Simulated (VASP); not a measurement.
# In2Au (Fm-3m) in VASP: relaxation of cell and atoms with PBEsol

Aim: the relaxation of cell and atoms of In2Au with PBEsol.

Everything below comes from runs of VASP 6.6.1. Logs are shortened: lines on timing, memory, paths and dates and some standing lists are left out, and cuts for length are marked.

### 1 The undisturbed crystal

It takes space group Fm-3m (No. 225, cubic). The conventional cell has a = 6.540 Å, b = 6.540 Å, c = 6.540 Å, α = 90.00°, β = 90.00°, γ = 90.00°. Around In (site symmetry -43m) lie 4 Au at 2.83 Å. Au (site symmetry m-3m) is surrounded by 8 In at 2.83 Å.

### 2 Relaxation of cell and atoms, PBEsol (cell and atoms relaxed tightly for response)

INCAR reads:

```
SYSTEM = In2Au
PREC = Accurate ; ENCUT = 600
EDIFF = 1E-7 ; ISMEAR = -1
SIGMA = 0.15 ; LREAL = .FALSE.
LASPH = .TRUE. ; NELM = 100
ALGO = Normal ; ISIF = 3
LWAVE = .FALSE. ; LCHARG = .FALSE.
GGA = PS ; IBRION = 2
NSW = 80 ; EDIFFG = -0.001
```

KPOINTS reads:

```
Automatic mesh
0
G
  12 12 12
  0 0 0
```

POSCAR reads:

```
In2Au
1.0
    0.0000000000      3.2699911593      3.2699911593
    3.2699911593      0.0000000000      3.2699911593
    3.2699911593      3.2699911593      0.0000000000
In Au
2 1
Direct
    0.2500000000      0.2500000000      0.2500000000
    0.7500000000      0.7500000000      0.7500000000
    0.0000000000      0.0000000000      0.0000000000
```

Potentials or basis: VASP PAW PBE potentials, release 64 (In_d, Au).

Run with:

```
cat potpaw_PBE.64/In_d/POTCAR potpaw_PBE.64/Au/POTCAR > POTCAR
mpirun -np 1 vasp_std > vasp.out
```

OUTCAR:

```text
SYSTEM = In2Au
   PREC = Accurate
   ENCUT = 600
   EDIFF = 1E-7
   ISMEAR = -1
   LREAL = .FALSE.
   LASPH = .TRUE.
   NELM = 100
   ISIF = 3
   GGA = PS
   IBRION = 2
   NSW = 80
   EDIFFG = -0.001

 ion  position               nearest neighbor table
   1  0.250  0.250  0.250-   3 2.83   3 2.83   3 2.83   3 2.83   2 3.27   2 3.27   2 3.27   2 3.27
                             2 3.27   2 3.27
   2  0.750  0.750  0.750-   3 2.83   3 2.83   3 2.83   3 2.83   1 3.27   1 3.27   1 3.27   1 3.27
                             1 3.27   1 3.27
   3  0.000  0.000  0.000-   2 2.83   2 2.83   2 2.83   1 2.83   2 2.83   1 2.83   1 2.83   1 2.83

  LATTYP: Found a face centered cubic cell.
 ALAT       =     6.5399823186

  Lattice vectors:

 A1 = (   0.0000000000,   3.2699911593,   3.2699911593)
 A2 = (   3.2699911593,   0.0000000000,   3.2699911593)
 A3 = (   3.2699911593,   3.2699911593,   0.0000000000)

Analysis of symmetry for initial positions (statically):
=====================================================================
 Subroutine PRICEL returns:
 Original cell was already a primitive cell.

 Routine SETGRP: Setting up the symmetry group for a
 face centered cubic supercell.

 Subroutine GETGRP returns: Found 48 space group operations
 (whereof 48 operations were pure point group operations)
 out of a pool of 48 trial point group operations.

The static configuration has the point symmetry O_h .

Analysis of symmetry for dynamics (positions and initial velocities):
=====================================================================
 Subroutine PRICEL returns:
 Original cell was already a primitive cell.

 Routine SETGRP: Setting up the symmetry group for a
 face centered cubic supercell.

 Subroutine GETGRP returns: Found 48 space group operations
 (whereof 48 operations were pure point group operations)
 out of a pool of 48 trial point group operations.

The dynamic configuration has the point symmetry O_h .

 Subroutine INISYM returns: Found 48 space group operations
 (whereof 48 operations are pure point group operations),
 and found     1 'primitive' translations

----------------------------------------------------------------------------------------

                                     Primitive cell

  volume of cell :      69.9310

  direct lattice vectors                    reciprocal lattice vectors
     0.000000000  3.269991159  3.269991159    -0.152905612  0.152905612  0.152905612
[... 93 lines left out ...]
   NFREE  =      1    steps in history (QN), initial steepest desc. (CG)
   ISIF   =      3    stress and relaxation
   ISYM   =      2    0-nonsym 1-usesym 2-fastsym
   POTIM  = 0.5000    time-step for ionic-motion
   TEBEG  =    0.0;   TEEND  =   0.0 temperature during run
   PSTRESS=    0.0 pullay stress
   NELECT =      37.0000    total number of electrons
   NUPDOWN=      -1.0000    fix difference up-down
   EMIN   =  10.00;   EMAX   =-10.00  energy-range for DOS
   EFERMI =   0.00;   METHOD = LEGACY
   ISMEAR =    -1;   SIGMA  =   0.15  broadening in eV -4-tet -1-fermi 0-gaus
   EFERMI_NEDOS =   21; number of points for ismear=-14 and -15
   IALGO  =     38    algorithm
   IMIX   =      4    mixing-type and parameters
     AMIX     =   0.40;   BMIX     =  1.00
     AMIX_MAG =   1.60;   BMIX_MAG =  1.00
  volume/ion in A,a.u.               =      23.31       157.31
  Fermi-wavevector in a.u.,A,eV,Ry     =   1.324094  2.502175 23.854074  1.753225
  Thomas-Fermi vector in A             =   2.453654
   LORBIT       =      0    0 simple, 1 ext, 2 COOP (PROOUT), +10 PAW based schemes
   GGA     = PS    functional components
   LHFCALC =     F    Hartree Fock is set to
   AEXX    =    0.0000 exact exchange contribution
   IVDW    =     0    specifies the selected vdW correction
   LEPSILON=     F    determine dielectric tensor
   LRPA    =     F    only Hartree local field effects (RPA)
 conjugate gradient relaxation of ions
 non-spin polarized calculation
  energy-cutoff  :      600.00
  volume of cell :       69.93
 maximum number of plane-waves:      2357
 NGX is ok and might be reduce to    40
   NGX = 19   NGY = 19   NGZ = 19

--------------------------------------- Ionic step        1  -------------------------------------------

 number of electron      36.9999996 magnetization

 Free energy of the ion-electron system (eV)
  ---------------------------------------------------
  ext. energy  EPLUGINS =         0.00000000
  ---------------------------------------------------
  free energy    TOTEN  =       -10.68180272 eV

  energy without entropy =      -10.60282349  energy(sigma->0) =      -10.64231310

------------------------ aborting loop because EDIFF is reached ----------------------------------------

  FORCE on cell =-STRESS in cart. coord.  units (eV):
  Direction    XX          YY          ZZ          XY          YZ          ZX
  --------------------------------------------------------------------------------------
  -------------------------------------------------------------------------------------
  Total        0.0196204      0.0196204      0.0196204      0.0000000     -0.0000000     -0.0000000
  in kB        0.4495187      0.4495187      0.4495187      0.0000000     -0.0000000     -0.0000000
  external PRESSURE =       0.4495187 kB  Pullay stress =       0.0000000 kB
[... 61 lines left out ...]
--------------------------------------- Ionic step        3  -------------------------------------------

 number of electron      36.9999996 magnetization

 Free energy of the ion-electron system (eV)
  ---------------------------------------------------
  ext. energy  EPLUGINS =         0.00000000
  ---------------------------------------------------
  free energy    TOTEN  =       -10.68180935 eV

  energy without entropy =      -10.60278456  energy(sigma->0) =      -10.64229696

 E-fermi :   7.7742     XC(G=0): -10.8305

 val. band max:        7.7476723572   @ k =  -0.3333   0.2500   0.0000
 cond. band min:       7.7916183901   @ k =  -0.2500   0.2500   0.0833
 fundamental gap:      0.0439460329
 Fermi energy:         7.7742433118

 k-point     1 :       0.0000    0.0000    0.0000
  band No.  band energies     occupation
      1      -7.0513      2.00000
      2      -7.0513      2.00000
      3      -6.9045      2.00000
      4      -6.9045      2.00000
      5      -6.9045      2.00000
      6      -6.6364      2.00000
[... 589 lines left out ...]
     21      11.3976      0.00000
     22      12.2821      0.00000

 [... further k-points ...]
[... 5 lines left out ...]
  --------------------------------------------------------------------------------------
  -------------------------------------------------------------------------------------
  Total       -0.0007243     -0.0007243     -0.0007243      0.0000000      0.0000000      0.0000000
  in kB       -0.0165839     -0.0165839     -0.0165839      0.0000000      0.0000000      0.0000000
  external PRESSURE =      -0.0165839 kB  Pullay stress =       0.0000000 kB
[... 18 lines left out ...]
  FREE ENERGIE OF THE ION-ELECTRON SYSTEM (eV)
  ---------------------------------------------------
  free  energy   TOTEN  =       -10.6818093525 eV

  energy  without entropy=      -10.6027845647  energy(sigma->0) =      -10.64229696

 reached required accuracy - stopping structural energy minimisation
```

OSZICAR:

```text
N       E                     dE             d eps       ncg     rms          rms(c)
DAV:   1     0.349958586414E+03    0.34996E+03   -0.19766E+04  3168   0.241E+03
DAV:   2     0.199146753833E+02   -0.33004E+03   -0.32258E+03  3288   0.515E+02
DAV:   3    -0.106014345053E+02   -0.30516E+02   -0.29968E+02  3848   0.169E+02
[... 24 lines left out ...]
DAV:   3    -0.106818087187E+02    0.27432E-05   -0.85453E-06  3784   0.489E-02    0.605E-03
DAV:   4    -0.106818089241E+02   -0.20546E-06   -0.12029E-06  4240   0.167E-02    0.302E-03
DAV:   5    -0.106818090297E+02   -0.10555E-06   -0.42953E-08  1830   0.255E-03    0.236E-03
DAV:   6    -0.106818093378E+02   -0.30811E-06   -0.37545E-08  1788   0.190E-03    0.385E-04
DAV:   7    -0.106818093525E+02   -0.14673E-07   -0.25171E-08  1770   0.306E-03
   3 F= -.10681809E+02 E0= -.10642297E+02  d E =-.663610E-05
```

CONTCAR:

```text
In2Au
   1.00000000000000
     0.0000000000000000    3.2707115343109936    3.2707115343109936
     3.2707115343109936   -0.0000000000000000    3.2707115343109936
     3.2707115343109936    3.2707115343109936   -0.0000000000000000
  In              Au
     2     1
Direct
     0.2500000000000000    0.2500000000000000    0.2500000000000000
     0.7500000000000000    0.7500000000000000    0.7500000000000000
     0.0000000000000000    0.0000000000000000    0.0000000000000000

  0.00000000E+00  0.00000000E+00  0.00000000E+00
  0.00000000E+00  0.00000000E+00  0.00000000E+00
  0.00000000E+00  0.00000000E+00  0.00000000E+00
```

Wall time 4.7 min (1 thread of Intel Xeon Platinum 8375C at 2.90GHz (Ice Lake), shared host); peak memory 0.33 GiB.

Results:

- Free energy: -10.6818 eV
- Relaxed volume: 23.33 Å³/atom
- Relaxed cell: a = 4.625 Å, b = 4.625 Å, c = 4.625 Å, α = 60.00°, β = 60.00°, γ = 60.00°
- Space group after relaxing (to 0.05 Å): Fm-3m (No. 225)
- Energy gained by relaxing: 0.0 meV/atom
- Ionic steps: 3
- Pressure after relaxing: 0.0 GPa
- Band gap on the k mesh: none (metal or under the smearing width)

Final structure:
```
In Au
1.0
     0.00000    3.27071    3.27071
     3.27071    0.00000    3.27071
     3.27071    3.27071    0.00000
In Au
2 1
Direct
  0.25000 0.25000 0.25000
  0.75000 0.75000 0.75000
  0.00000 0.00000 0.00000
```

Caveat: the PAW data sets were made with another functional, which shifts forces and pressure a little. The run has no spin-orbit coupling, so splittings on Au are missing.
